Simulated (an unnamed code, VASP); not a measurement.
**Ga12Ge13O44 (amorphous 32Ga2O3-68GeO2 (mol %)): VASP beside the unnamed code**

Wanted: the spread between two codes on one cell, functional and k mesh. Of the first pair: The cell is taken from a series of runs on this material, whose earlier steps may have relaxed, scaled, displaced or heated it; both programs get it as it stands.

Calculated with the unnamed code; plane waves, with VASP 6.6.1 beside it; revPBE.

**1. The starting structure**

The cell holds 69 atoms: 12 Ga, 13 Ge and 44 O. Its edges and angles: a = 9.750 Å, b = 10.028 Å, c = 9.430 Å, α = 89.6°, β = 93.1°, γ = 88.2°. As first built, before any earlier steps moved the atoms or strained the cell (in the runner's words): 69 atoms (12 Fe, 13 Ge, 44 O) placed at random at 4.19 g/cm^3, melted at 5000 K for 10 ps at fixed volume with the Morse and Coulomb pair potential with partial charges (Pedone, Malavasi, Menziani, Cormack and Segre, J. Phys. Chem. B 110, 11780 (2006)). Quenched from 5000 K to 300 K at 20 K/ps and fixed volume, held 5 ps, then minimised at fixed cell. Then Fe was replaced by Ga and the cell scaled by 1.006 (the potential has no terms for the new elements, so the cell is a start for a DFT relaxation).

**2. VASP: single point, revPBE, pair 1**

With cell and atoms fixed, the geometry can't cause a difference; cores, projectors, grids and the points listed under the comparison can.

Lines of VASP's logs that name or quote its potential files are left out.

The input, INCAR:

```
SYSTEM = Ga12Ge13O44
PREC = Accurate
ENCUT = 600
EDIFF = 1E-06
NELM = 120
ISMEAR = 0
SIGMA = 0.05
LREAL = Auto
ALGO = Normal
GGA = RE
NBANDS = 352
LORBIT = 11
LWAVE = .FALSE.
LCHARG = .FALSE.
ISIF = 2
LASPH = .TRUE.
GGA_COMPAT = .FALSE.
EFERMI = MIDGAP
NCORE = 2
```

The input, POSCAR:

```
Ga12Ge13O44
1.0
    9.7452800000      0.1517200000     -0.2599400000
    0.1517200000     10.0268800000      0.0321000000
   -0.2599400000      0.0321000000      9.4266900000
Ga Ge O
12 13 44
Direct
    0.8870700000      0.9041000000      0.5756700000
    0.2958600000      0.6545800000      0.7108800000
    0.6427000000      0.0830000000      0.7167900000
    0.5865900000      0.3709700000      0.8036900000
    0.0448700000      0.7980800000      0.8811000000
    0.9492000000      0.5768600000      0.6283400000
    0.1217300000      0.1218700000      0.6409300000
    0.3159000000      0.2522300000      0.8147500000
    0.0080800000      0.1167200000      0.3646400000
    0.9235400000      0.3286300000      0.8107800000
    0.7800100000      0.3244600000      0.1281200000
    0.7597800000      0.3101700000      0.4796900000
    0.5910600000      0.5594300000      0.5394100000
    0.3239600000      0.6030100000      0.3031500000
    0.6257900000      0.7633200000      0.7552700000
    0.8162300000      0.6001400000      0.3074600000
    0.3377900000      0.9235200000      0.8751400000
    0.2083200000      0.3904300000      0.5238500000
    0.2826100000      0.8755600000      0.4492400000
    0.7673100000      0.9108100000      0.2255200000
    0.5240100000      0.0677200000      0.3801300000
    0.8480800000      0.5899200000      0.9614500000
    0.4332300000      0.3914800000      0.0743200000
    0.2712500000      0.1166700000      0.1509700000
    0.9094200000      0.0785800000      0.9613600000
    0.5880600000      0.3220300000      0.1467700000
    0.9531900000      0.6201000000      0.4298200000
    0.9710000000      0.7100200000      0.0260200000
    0.6016800000      0.3943400000      0.6079400000
    0.4585800000      0.6347800000      0.4302400000
    0.4584400000      0.9278100000      0.4658600000
    0.0949200000      0.2613000000      0.4830500000
    0.7134700000      0.9113100000      0.6734900000
    0.2843300000      0.0614300000      0.7608900000
    0.1621400000      0.5339200000      0.6361900000
    0.0994600000      0.0957200000      0.1884800000
    0.8413000000      0.2417600000      0.3131500000
    0.0427500000      0.9833000000      0.8886400000
    0.7439600000      0.4164100000      0.9123000000
    0.3399800000      0.9781800000      0.0555600000
    0.4194200000      0.4259000000      0.8851600000
    0.6176600000      0.0130800000      0.2362000000
    0.5106200000      0.8939800000      0.8264800000
    0.7026700000      0.6989200000      0.9170500000
    0.8086300000      0.1504500000      0.8072100000
    0.2362300000      0.4593700000      0.3531800000
    0.2554100000      0.8065500000      0.6126000000
    0.1078200000      0.2555600000      0.7868100000
    0.7219000000      0.6636500000      0.6147900000
    0.5282100000      0.1933400000      0.8175300000
    0.3792500000      0.5513600000      0.1351300000
    0.6958200000      0.4896000000      0.3863300000
    0.4905700000      0.6336500000      0.7086700000
    0.2459000000      0.7642700000      0.8785600000
    0.1720300000      0.0172300000      0.4601600000
    0.8937600000      0.9334100000      0.3657900000
    0.8109600000      0.9666200000      0.0557900000
    0.9441400000      0.0780700000      0.5756500000
    0.3019600000      0.2630400000      0.0386400000
    0.8795100000      0.3882000000      0.6166000000
    0.9723900000      0.7655700000      0.6891900000
    0.2449200000      0.7661500000      0.2992500000
    0.8475700000      0.5068800000      0.1455500000
    0.3822400000      0.1629700000      0.3004900000
    0.9276400000      0.2465000000      0.0257500000
    0.7187700000      0.7414300000      0.2393600000
    0.9646300000      0.5199300000      0.8337200000
    0.3412000000      0.3092400000      0.6250900000
    0.6357500000      0.1488000000      0.5121900000
```

The input, KPOINTS:

```
Automatic mesh
0
Gamma
1 1 1
0 0 0
```

The projector-augmented-wave data sets are Ga_d, Ge_d and O (PBE family, release 64).

Started as:

```console
$ mpirun -np 8 vasp_gam
```

Numbers of over 12 decimals in the logs are rounded to 6 here.

Log:

```text
[banner, memory and clock lines left out]
running    8 mpi-ranks, on    1 nodes
[...]
|                                                                             |
|               ----> ADVICE to this user running VASP <----                  |
|                                                                             |
|     You enforced a specific xc type in the INCAR file but a different       |
|     [... a line on the potential file left out ...]
|     I HOPE YOU KNOW WHAT YOU ARE DOING!                                     |
|                                                                             |

 LDA part: xc-table for (Slater+PW92), standard interpolation
 POSCAR, INCAR and KPOINTS ok, starting setup
[...]
entering main loop
       N       E                     dE             d eps       ncg     rms          rms(c)
DAV:   1     0.196325021763E+05    0.19633E+05   -0.22676E+05   888   0.465E+03
DAV:   2     0.525613329851E+04   -0.14376E+05   -0.13076E+05   704   0.144E+03
DAV:   3     0.489200156512E+03   -0.47669E+04   -0.45229E+04   840   0.453E+02
DAV:   4    -0.364362218477E+03   -0.85356E+03   -0.82199E+03   824   0.202E+02
[...]
DAV:  18    -0.398260881661E+03   -0.33581E-05   -0.44413E-05   904   0.326E-02    0.490E-03
DAV:  19    -0.398260882709E+03   -0.10485E-05   -0.15384E-05   736   0.186E-02    0.311E-03
DAV:  20    -0.398260882497E+03    0.21198E-06   -0.49348E-06   552   0.137E-02
   1 F= -.39826088E+03 E0= -.39826088E+03  d E =-.375270-104
```

Hardware: 8 MPI ranks of AMD EPYC 9R45 (Zen 5), shared host.

OUTCAR, selected parts (step 2):

```text
 POSITION                                       TOTAL-FORCE (eV/Angst)
 -----------------------------------------------------------------------------------
      8.63228      9.21837      5.22510         0.005255     -0.003937      0.005597
      2.79777      6.63110      6.64535        -0.007676      0.000522     -0.014495
      6.08956      0.95275      6.59256        -0.020485     -0.010822      0.015383
      5.56386      3.83447      7.43557         0.011534      0.013106     -0.022859
      0.32932      8.03734      8.31981        -0.005936      0.004706      0.018051
      9.17441      5.94829      5.69495        -0.011523      0.013011     -0.013320
      1.03818      1.26102      6.01412        -0.005414     -0.017159      0.013661
      2.90502      2.60316      7.60638        -0.001149      0.002418      0.002028
      0.00167      1.18327      3.43899        -0.000311      0.011799     -0.025472
      8.83926      3.46128      7.41346         0.024522     -0.025627     -0.010293
      7.61734      3.37578      1.01541        -0.019354     -0.019927      0.009239
      7.32664      3.24071      4.33435         0.021657     -0.030311      0.004659
      5.70471      5.71633      4.94917        -0.032139      0.004358     -0.037975
      3.16977      6.10519      2.79285         0.016554     -0.006734     -0.012148
[...]
-----------------------------------------------------------------------------------
    total drift:                                0.003267      0.001001     -0.003714

  FREE ENERGIE OF THE ION-ELECTRON SYSTEM (eV)
  ---------------------------------------------------
  free  energy   TOTEN  =      -398.2608824973 eV

  energy  without entropy=     -398.2608824973  energy(sigma->0) =     -398.26088250

[... 2 further parts left out ...]
```

The run ends at a pressure of -0.38 GPa, with forces up to 0.12 eV/Å.

[end of part 1 of 4]

[Lines on the potential files, build, host, timing and source positions are cut from VASP's logs without a mark.]

[Logs are printed without paths, hosts, clocks, repeated set-up lines and the standing remarks that a program may print on its own settings, such as how far it seeks lower states.]

[Hosts, paths, dates, database ids (printed as entryN), source tags and the programs' standing remarks are cut or masked in the printed files.]

[VASP runs that did not converge can be left out without a line of their own.]
